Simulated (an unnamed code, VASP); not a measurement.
# NiH (Fm-3m): VASP beside the unnamed code

Aim: how closely do two programs agree when they are given the same cell, functional and k mesh? The cell is taken from a series of runs on this material, whose earlier steps may have relaxed, scaled, displaced or heated it; both programs get it as it stands.

Calculated with the unnamed code; plane waves, with VASP 6.6.1 beside it; PBEsol.

### 1. The structure

The structure is cubic, space group Fm-3m (No. 225). The conventional cell has a = 3.677 Å, b = 3.677 Å, c = 3.677 Å, α = 90.00°, β = 90.00°, γ = 90.00°. Nearest to Ni lie 6 H at 1.84 Å. H has 6 Ni at 1.84 Å nearest. Farther neighbours are not listed.

As a file:

```xyz
2
Lattice="0.0000 1.8387 1.8387 1.8387 0.0000 1.8387 1.8387 1.8387 0.0000" Properties=species:S:1:pos:R:3 pbc="T T T"
Ni    0.0000    0.0000    0.0000
H     1.8387    1.8387    1.8387
```

### 2. VASP: relaxation of cell and atoms, PBEsol

The relaxed volume is the usual yardstick between codes: in a stiff, nearly cubic crystal its relative difference is about their pressure difference at one cell divided by the bulk modulus.

Lines of VASP's logs that name or quote its potential files are left out.

Contents of INCAR:

```
SYSTEM = NiH
PREC = Accurate
ENCUT = 600
EDIFF = 1E-07
NELM = 120
ISMEAR = -1
SIGMA = 0.05
LREAL = .FALSE.
ALGO = Normal
GGA = PS
NBANDS = 11
LASPH = .TRUE.
LORBIT = 11
LWAVE = .FALSE.
LCHARG = .FALSE.
ISIF = 3
IBRION = 2
NSW = 80
EDIFFG = -0.005
GGA_COMPAT = .FALSE.
NELMIN = 4
```

Contents of POSCAR:

```
NiH
1.0
    0.0000000000      1.8386710000      1.8386710000
    1.8386710000      0.0000000000      1.8386710000
    1.8386710000      1.8386710000      0.0000000000
Ni H
1 1
Direct
    0.0000000000      0.0000000000      0.0000000000
    0.5000000000      0.5000000000      0.5000000000
```

Contents of KPOINTS:

```
Automatic mesh
0
Gamma
18 18 18
0 0 0
```

Potentials, in the order of the species: Ni and H (PBE family, release 64).

The run is started by

```bash
> mpirun -np 1 vasp_std
```

Numbers of over 12 decimals in the logs are rounded to 6 here.

What it wrote:

```text
[banner, memory and clock lines left out]
running    1 mpi-ranks, on    1 nodes
 distrk:  each k-point on    1 cores,    1 groups
 distr:  one band on    1 cores,    1 groups

 POSCAR found type information on POSCAR NiH
 POSCAR found :  2 types and       2 ions
|                                                                             |
|               ----> ADVICE to this user running VASP <----                  |
|                                                                             |
|     You enforced a specific xc type in the INCAR file but a different       |
|     [... a line on the potential file left out ...]
|     I HOPE YOU KNOW WHAT YOU ARE DOING!                                     |
|                                                                             |

 LDA part: xc-table for (Slater+PW92), standard interpolation
 POSCAR, INCAR and KPOINTS ok, starting setup
 FFT: planning ... GRIDC
 FFT: planning ... GRID_SOFT
 FFT: planning ... GRID
 WAVECAR not read
 entering main loop
       N       E                     dE             d eps       ncg     rms          rms(c)
DAV:   1     0.346365187550E+02    0.34637E+02   -0.56444E+03  4405   0.139E+03
DAV:   2    -0.967174964050E+01   -0.44308E+02   -0.41458E+02  4392   0.201E+02
DAV:   3    -0.108304369350E+02   -0.11587E+01   -0.11418E+01  4784   0.387E+01
DAV:   4    -0.108402905273E+02   -0.98536E-02   -0.98512E-02  4728   0.321E+00
DAV:   5    -0.108405172642E+02   -0.22674E-03   -0.22673E-03  4822   0.472E-01    0.114E+01
DAV:   6    -0.101503605599E+02    0.69016E+00   -0.17806E+01  4920   0.617E+01    0.644E+00
DAV:   7    -0.971097023651E+01    0.43939E+00   -0.33228E+00  4920   0.264E+01    0.240E+00
DAV:   8    -0.969191216621E+01    0.19058E-01   -0.30134E-02  5960   0.143E+00    0.600E-01
DAV:   9    -0.969062083738E+01    0.12913E-02   -0.24849E-03  5622   0.394E-01    0.140E-01
DAV:  10    -0.969055330286E+01    0.67535E-04   -0.21095E-04  6072   0.106E-01    0.115E-02
DAV:  11    -0.969055129149E+01    0.20114E-05   -0.63096E-06  4976   0.207E-02    0.139E-02
DAV:  12    -0.969055018103E+01    0.11105E-05   -0.90158E-07  4864   0.116E-02    0.392E-04
DAV:  13    -0.969055013559E+01    0.45442E-07   -0.59114E-09  2310   0.879E-04
   1 F= -.96905501E+01 E0= -.96875889E+01  d E =-.969055E+01
 curvature:   0.00 expect dE= 0.000E+00 dE for cont linesearch  0.000E+00
 trial: gam= 0.00000 g(F)=  0.375E-62 g(S)=  0.688E-03 ort = 0.000E+00 (trialstep = 0.100E+01)
 search vector abs. value=  0.688E-03
 bond charge predicted
       N       E                     dE             d eps       ncg     rms          rms(c)
DAV:   1    -0.969964897799E+01   -0.90988E-02   -0.12926E-01  4965   0.578E+00    0.786E-01
DAV:   2    -0.969425875654E+01    0.53902E-02   -0.13032E-01  4911   0.514E+00    0.378E-01
DAV:   3    -0.969105604037E+01    0.32027E-02   -0.22480E-02  4884   0.220E+00    0.119E-01
DAV:   4    -0.969081536727E+01    0.24067E-03   -0.34599E-04  4739   0.147E-01    0.136E-02
DAV:   5    -0.969081596048E+01   -0.59321E-06   -0.57561E-06  5186   0.231E-02    0.751E-03
DAV:   6    -0.969081573311E+01    0.22737E-06   -0.42012E-07  4797   0.992E-03    0.112E-03
DAV:   7    -0.969081568758E+01    0.45536E-07   -0.48148E-08  2241   0.234E-03
   2 F= -.96908157E+01 E0= -.96878916E+01  d E =-.265552E-03
 trial-energy change:   -0.000266  1 .order   -0.000263   -0.000688    0.000162
 step:   0.8122(harm=  0.8096)  dis= 0.00000  next Energy=    -9.690831 (dE=-0.281E-03)
 bond charge predicted
       N       E                     dE             d eps       ncg     rms          rms(c)
DAV:   1    -0.969114352293E+01   -0.32779E-03   -0.45697E-03  4965   0.109E+00    0.147E-01
DAV:   2    -0.969095166894E+01    0.19185E-03   -0.45692E-03  4905   0.960E-01    0.705E-02
DAV:   3    -0.969084015987E+01    0.11151E-03   -0.78401E-04  4902   0.412E-01    0.229E-02
DAV:   4    -0.969083101701E+01    0.91429E-05   -0.13327E-05  4753   0.288E-02    0.252E-03
DAV:   5    -0.969083116109E+01   -0.14408E-06   -0.14431E-07  4578   0.401E-03    0.147E-03
DAV:   6    -0.969083130656E+01   -0.14547E-06   -0.16725E-08  2220   0.175E-03    0.191E-04
DAV:   7    -0.969083130900E+01   -0.24406E-08   -0.18607E-09  2187   0.482E-04
   3 F= -.96908313E+01 E0= -.96879003E+01  d E =-.281173E-03
 curvature:  -0.40 expect dE=-0.370E-07 dE for cont linesearch -0.370E-07
 trial: gam= 0.00000 g(F)=  0.450E-61 g(S)=  0.915E-07 ort =-0.794E-05 (trialstep = 0.962E+00)
 search vector abs. value=  0.916E-07
 reached required accuracy - stopping structural energy minimisation
```

OUTCAR, selected parts (step 2):

```text
ion  position               nearest neighbor table
   1  0.000  0.000  0.000-   2 1.84   2 1.84   2 1.84   2 1.84   2 1.84   2 1.84
   2  0.500  0.500  0.500-   1 1.84   1 1.84   1 1.84   1 1.84   1 1.84   1 1.84

  LATTYP: Found a face centered cubic cell.
 ALAT       =     3.6773420000

 Subroutine GETGRP returns: Found 48 space group operations
 (whereof 48 operations were pure point group operations)

The static configuration has the point symmetry O_h .

 Found    195 irreducible k-points:

   k-points           NKPTS =    195   k-points in BZ     NKDIM =    195   number of bands    NBANDS=     11

   dimension x,y,z NGX =    24 NGY =   24 NGZ =   24
   dimension x,y,z NGXF=    48 NGYF=   48 NGZF=   48

   ENCUT  =  600.0 eV  44.10 Ry    6.64 a.u.   5.19  5.19  5.19*2*pi/ulx,y,z

   NELECT =      11.0000    total number of electrons

 k-points in reciprocal lattice and weights: Automatic mesh
   0.00000000  0.00000000  0.00000000       0.000
   0.05555556  0.00000000  0.00000000       0.001
   0.11111111  0.00000000  0.00000000       0.001
   0.16666667  0.00000000  0.00000000       0.001
   0.22222222  0.00000000  0.00000000       0.001
   0.27777778  0.00000000  0.00000000       0.001
   0.33333333  0.00000000  0.00000000       0.001
   0.38888889  0.00000000  0.00000000       0.001
   0.44444444  0.00000000  0.00000000       0.001
[...]
-0.27777778  0.44444444  0.22222222       0.004
  -0.27777778  0.50000000  0.22222222       0.002

 average (electrostatic) potential at core
       1 -81.5576       2 -27.9244

 E-fermi :   9.4847

 k-point     1 :       0.0000    0.0000    0.0000
  band No.  band energies     occupation
    ...
      2       7.3792      2.00000
      3       7.3792      2.00000
      4       7.3792      2.00000
      5       8.2430      2.00000
      6       8.2430      2.00000
      7      24.6717      0.00000
      8      30.7679      0.00000
      9      30.8753      0.00000
     10      30.8753      0.00000
     11      30.8753      0.00000

 k-point     2 :       0.0556    0.0000    0.0000
  band No.  band energies     occupation
    ...
      2       7.3445      2.00000
      3       7.4035      2.00000
      4       7.4035      2.00000
      5       8.2280      2.00000
      6       8.2280      2.00000
      7      24.0940      0.00000
      8      30.0454      0.00000
      9      30.7889      0.00000
     10      30.7889      0.00000
     11      31.2224      0.00000

 k-point     3 :       0.1111    0.0000    0.0000
  band No.  band energies     occupation
    ...
      2       7.2424      2.00000
      3       7.4638      2.00000
      4       7.4638      2.00000
      5       8.1964      2.00000
      6       8.1964      2.00000
      7      22.6768      0.00000
      8      28.6246      0.00000
      9      30.5808      0.00000
     10      30.5808      0.00000
     11      32.1627      0.00000

  Total        0.0011246      0.0011246      0.0011246     -0.0000000     -0.0000000      0.0000000
  in kB        0.1457615      0.1457615      0.1457615     -0.0000000     -0.0000000      0.0000000
  external PRESSURE =       0.1457615 kB  Pullay stress =       0.0000000 kB

  energy-cutoff  :      600.00
  volume of cell :       12.36
      direct lattice vectors                 reciprocal lattice vectors
     0.000000000  1.835158431  1.835158431    -0.272456041  0.272456041  0.272456041
     1.835158431  0.000000000  1.835158431     0.272456041 -0.272456041  0.272456041
     1.835158431  1.835158431  0.000000000     0.272456041  0.272456041 -0.272456041

 POSITION                                       TOTAL-FORCE (eV/Angst)
 -----------------------------------------------------------------------------------
      0.00000      0.00000      0.00000        -0.000000      0.000000      0.000000
      1.83516      1.83516      1.83516         0.000000     -0.000000     -0.000000
 -----------------------------------------------------------------------------------
    total drift:                                0.000000     -0.000000     -0.000000

  FREE ENERGIE OF THE ION-ELECTRON SYSTEM (eV)
  ---------------------------------------------------
  free  energy   TOTEN  =        -9.6908313090 eV

  energy  without entropy=       -9.6849692733  energy(sigma->0) =       -9.68790029

 reached required accuracy - stopping structural energy minimisation

 total charge
# of ion       s       p       d       tot
------------------------------------------
    1        0.420   0.551   8.511   9.482
    2        0.490   0.039   0.000   0.528
--------------------------------------------------
tot          0.910   0.590   8.511  10.010

[... 3 further parts left out ...]
```

CONTCAR:

```
NiH
   1.00000000000000
     0.0000000000000000    1.8351584310736511    1.8351584310736511
     1.8351584310736511    0.0000000000000000    1.8351584310736511
     1.8351584310736511    1.8351584310736511    0.0000000000000000
  Ni              H
     1     1
Direct
     0.0000000000000000    0.0000000000000000    0.0000000000000000
     0.5000000000000000    0.5000000000000000    0.5000000000000000
```

This run has no spin polarisation, so a moment on Ni, if there is one, isn't seen. Its electron count is odd, so without a moment it is a metal by construction.

### 3. The unnamed code: relaxation of cell and atoms, PBEsol

The unnamed code runs on its default PAW (the set named soft_2) files.

The same cell, functional, mesh and smearing now go to the unnamed code.

Contents of input.yaml:

```yaml
crystal:
  lattice:
    - [0.0, 1.8386712, 1.8386712]
    - [1.8386712, 0.0, 1.8386712]
    - [1.8386712, 1.8386712, 0.0]
  atoms:
    - { symbol: Ni, position: [0.0, 0.0, 0.0] }
    - { symbol: H, position: [0.5, 0.5, 0.5] }
basis:
  ecutwfc: 420
  xc_grid: 2
hamiltonian:
  xc: pbesol
kpoints:
  mp_grid: { grid: [18, 18, 18] }
scf:
  occupations: { method: fermi_dirac, width: 0.05 }
  max_iter: 150
output:
  forces: true
  stress: true
relax:
  f_tol: 0.01
  max_steps: 60
  cell: {}
checkpoint:
  write: "../pbesol.run"
  compress: false
  write_wavefunctions: false
  write_every: 100000
```

The run is started by

```bash
> dft run input.yaml --threads 1 --pin off --max-ram 2355MiB --backend cpu --events-out ev --progress --plain --runs-dir out
```

What it wrote:

```text
Engine: dft, aarch64-unknown-linux-gnu
Pseudopotentials: kind: paw
Pseudopotential: Ni, paw, valence charge 18, recommended cutoff 420 eV (normal), Ni.paw
Pseudopotential: H, paw, valence charge 1, recommended cutoff 420 eV (normal), H.paw
Functional definition: PBEsol
  exchange = pbesol_x
  correlation = pbesol_c
Crystal: 2 atoms, lattice volume = 12.432 Å³
Basis set: ecut = 420 eV, 259 PW (Γ), exchange–correlation on 36×36×36 points (8 copies of the dense FFT grid, shifted against one another)
Bands: 14, of which v1, the nominal top of the filled ones, is band 10 counted from 1 (9 counted from 0)
Symmetry: 48 space group operations
Space group: Fm-3m (ITA 225), of the structure as read, at distance tolerance 2.3e-5 Å
k-points: 195 of 5832
Non-local potential: Ni, projectors of the file, l = 0: 3, l = 1: 2, l = 2: 3, l = 3: 1
Non-local potential: H, projectors of the file, l = 0: 2, l = 1: 1
PAW form: soft (Blöchl's): semilocal exchange-correlation on the pseudo side does not see the compensation charge
PAW frozen core: Ni, regenerated for the run's functional, and the local potential with it (the file was generated under x = pbe(κ = 0.804, μ = 0.219515), c = pbe(β = 0.066725))
PAW one-centre angular grid: Ni, 590 points (default); XC on 64 Gauss nodes
PAW one-centre angular grid: H, 110 points (default); XC on 64 Gauss nodes
Initial density: superposition of atomic densities (neutral atoms: chi_scale 0, normalization atom), corrected by the library's trained network
Initial wavefunctions: pseudopotential atomic-orbital guess
Functional: x = pbesol(κ = 0.804, μ = 0.123457), c = pbesol(β = 0.046)
SCF iter   1: F=—  HF=-5820.863331 eV  |F-HF|=—  |Δ(HF+E_count)|=         —  Δρ=1.78e-2  dr2=1.79e-2  ethr=1.77e-3  ⟨swp⟩=5.5  Hψ=13678  notcnv=0
preconditioner: auto → none  [metal: Δε(μ)=0.045 eV  Ē_g=14.334 eV  σ=0.050 eV  W_gap=0.22  n_scr=0 (ndim 8)  ℏωp=34.9 eV  f_vac=0.000  D(μ)=0.69/eV (n_scr^D=8)]
SCF iter   2: F=—  HF=-5820.858810 eV  |F-HF|=—  |Δ(HF+E_count)|=   4.52e-3  Δρ=3.29e-3  dr2=6.74e-4  ethr=9.44e-5  ⟨swp⟩=2.6  Hψ=5719  notcnv=0  defer=29
SCF iter   3: F=—  HF=-5820.858805 eV  |F-HF|=—  |Δ(HF+E_count)|=   5.08e-6  Δρ=1.19e-3  dr2=9.46e-5  ethr=3.55e-6  ⟨swp⟩=1.6  Hψ=3180  notcnv=0  defer=29
SCF iter   4: F=—  HF=-5820.858807 eV  |F-HF|=—  |Δ(HF+E_count)|=   2.58e-6  Δρ=9.76e-5  dr2=5.88e-7  ethr=4.98e-7  ⟨swp⟩=2.0  Hψ=3136  notcnv=0  defer=29
iter 5 did not close the SCF: its close was put off for the readings that it lacked (scf_convergence_deferred on its scf_iter line)
SCF iter   5: F=-5820.858807 eV  HF=-5820.858807 eV  |F-HF|=1.85e-8  |Δ(HF+E_count)|=   6.74e-8  Δρ=1.49e-5  dr2=1.18e-8  ethr=3.09e-9  ⟨swp⟩=2.1  Hψ=4288  notcnv=0  defer=29
SCF iter   6: F=-5820.858807 eV  HF=-5820.858807 eV  |F-HF|=2.73e-12  |Δ(HF+E_count)|=   3.30e-9  Δρ=5.95e-7  dr2=1.24e-11  ethr=6.20e-11  ⟨swp⟩=2.4  Hψ=9693  notcnv=0
SCF 1 converged in 6 iterations: F = -5820.858807 eV  dr2 = 1.24e-11
  greatest PAW one-centre occupation: 1.001 electrons in one spin orbital (limit 2), on the Ni atom at site 0 (counted from 0), in its partial waves of l = 1
relax step   1: F+E_penalty+E_count = -5820.85880720 eV  Δ(F+E_penalty+E_count) = +0.000e0 eV  max|allowed force component| = 4.026e-31 eV/Å  Δτ_max = 0.0000 Å  P = -1.313 GPa  Ω = 12.432 Å³  (6 SCF iters, dr2 threshold 1.00e-7 eV, accepted)
[...]
relax step   2: F+E_penalty+E_count = -5820.85911603 eV  Δ(F+E_penalty+E_count) = -3.088e-4 eV  max|allowed force component| = 1.109e-31 eV/Å  Δτ_max = 0.0000 Å  P = -0.532 GPa  Ω = 12.388 Å³  energy of the carried Pulay correction = +5.506e-5 eV  (6 SCF iters, dr2 threshold 2.00e-7 eV, accepted)
[...]
relax step   3: F+E_penalty+E_count = -5820.85920270 eV  Δ(F+E_penalty+E_count) = -8.667e-5 eV  max|allowed force component| = 2.794e-31 eV/Å  Δτ_max = 0.0000 Å  P = +0.006 GPa  Ω = 12.358 Å³  energy of the carried Pulay correction = +9.253e-5 eV  (6 SCF iters, dr2 threshold 2.00e-7 eV, accepted)
[...]
relax step   4: F+E_penalty+E_count = -5820.85911626 eV  Δ(F+E_penalty+E_count) = +8.644e-5 eV  max|allowed force component| = 2.136e-31 eV/Å  Δτ_max = 0.0000 Å  P = +0.004 GPa  Ω = 12.358 Å³  stress off target by 4.22e-3 GPa  SCF on the basis re-selected at this cell (its energy is not comparable with the rows above)  (8 SCF iters)
basis re-selected at this cell: Δ(F+E_penalty+E_count) = +8.644e-5 eV, ΔP = -0.001 GPa vs the last step (what re-selecting the basis moved, of the pressure what is left beyond the Pulay correction that the steps carried, after the strain that the cell walked since its last selection, with what the two solves' SCF thresholds leave and, on support functions, any second-order correction that the steps lacked; it is no m [...]
SCF converged after 8 iterations
Free energy (F): -5820.859116 eV
Harris-Foulkes:  -5820.859116 eV  (|F-HF|=9.09e-13)
Internal energy: -5820.853271 eV  (E = F + TS)
E sigma→0 (E₀):  -5820.856194 eV
Entropy (-TS):   -0.005845 eV (-2.923 meV/atom)
Fermi energy:    17.413106 eV
--- Per-component energies (eV) ---
  E_band       = -288.460316
  E_kinetic    = 299.289908
  E_local      = -3561.697318  (includes V_loc(G=0)·N_el)
  E_nonlocal   = 642.896693
  E_hartree    = 1492.414704
  E_xc         = -94.099576
  E_vxc        = -121.910291  (∫ρ·V_xc dr)
  E_paw        = -1599.682054  (= ΣΔE_a)
  E_vpaw       = -531.867980  (= ΣTr[D̂ρ^β])
  E_aug_tail   = -0.000735  (compensation charges beyond the density's cutoff)
  E_ewald      = -3000.172180
  E_core_change = 0.197289  (= ΣΔE_core)
  E_smearing   = -0.005845  (= −TS)
  E_closure    = -0.000000  (closes the sum)
  Σ components = -5820.859116   (vs F -5820.859116, Δ=0.00e0)
--- Forces (eV/Å), atoms counted from 1 ---
  atom   1  Ni    -0.00000000    -0.00000000    -0.00000000
  atom   2  H      0.00000000     0.00000000     0.00000000
  max |Σ_I F_I| component: 1.64e-31 eV/Å
--- Stress (GPa, compression-positive) ---
        0.004216      -0.000000      -0.000000
       -0.000000       0.004216      -0.000000
        0.000000      -0.000000       0.004216
  P = ⅓ Tr σ = 0.0042 GPa (0.042 kbar)
--- Relaxed structure (3 steps of the walk, 3 accepted, 1 SCFs on fresh bases) ---
  F+E_penalty+E_count = -5820.85911626 eV   max|allowed force component| = 2.136e-31 eV/Å   (the final SCF, on the basis selected at the relaxed cell)
  cell:  # Å, volume = 12.3582 Å³
    - [0, 1.835022, 1.835022]
    - [1.835022, 0, 1.835022]
    - [1.835022, 1.835022, 0]
  atoms:
    - { symbol: Ni, position: [0, 0, 0] }
    - { symbol: H, position: [0.5, 0.5, 0.5] }
```

It took 9.1 s on 1 thread of Arm Neoverse V1, shared host.

In the SCF lines HF is the Harris–Foulkes energy and dr2 the Hartree energy of the density residual, in eV; the loop may stop once dr2 is under the threshold and the program's other checks hold. Hψ counts applications of the Hamiltonian.

### 4. Differences

Known differences besides the potentials themselves: the data sets hold 19 valence electrons in the unnamed code (on its default PAW (the set named soft_2) files) and 11 in VASP; the cutoff is 420 eV in the unnamed code and 600 eV in VASP; the unnamed code makes its cores anew for this functional, VASP keeps those of its PBE data sets; the unnamed code adds a Pulay correction to the stress that steers its cell, VASP none. Total energies have different zeros and are not compared.

The two programs side by side:

```tsv
quantity	unnamed code	VASP	difference
volume (Å³)	12.36	12.36	-0.02 %
edge a after relaxation, in the typed setting (Å)	2.595	2.595	-0.01 %
```

### 5. What came out

| Item | Value |
| --- | --- |
| difference in volume (relaxation of cell and atoms, PBEsol) | -0.022 % |

In words: The difference in volume is -0.022 % (relaxation of cell and atoms, PBEsol), within the 1.2 % picked in this series as the mark of a large difference, as far as the stopping tolerances let one tell. The data sets hold unlike numbers of valence electrons (19 in the unnamed code and 11 in VASP), so part of the differences may come from the potentials. Such differences can come from data sets, numerical settings and the points named under the comparisons, not from the functional's error against experiment.

[Lines on the potential files, build, host, timing and source positions are cut from VASP's logs without a mark.]

[Logs are printed without paths, hosts, clocks, repeated set-up lines and the standing remarks that a program may print on its own settings, such as how far it seeks lower states.]

[Hosts, paths, dates, database ids (printed as entryN), source tags and the programs' standing remarks are cut or masked in the printed files.]

[VASP runs that did not converge can be left out without a line of their own.]
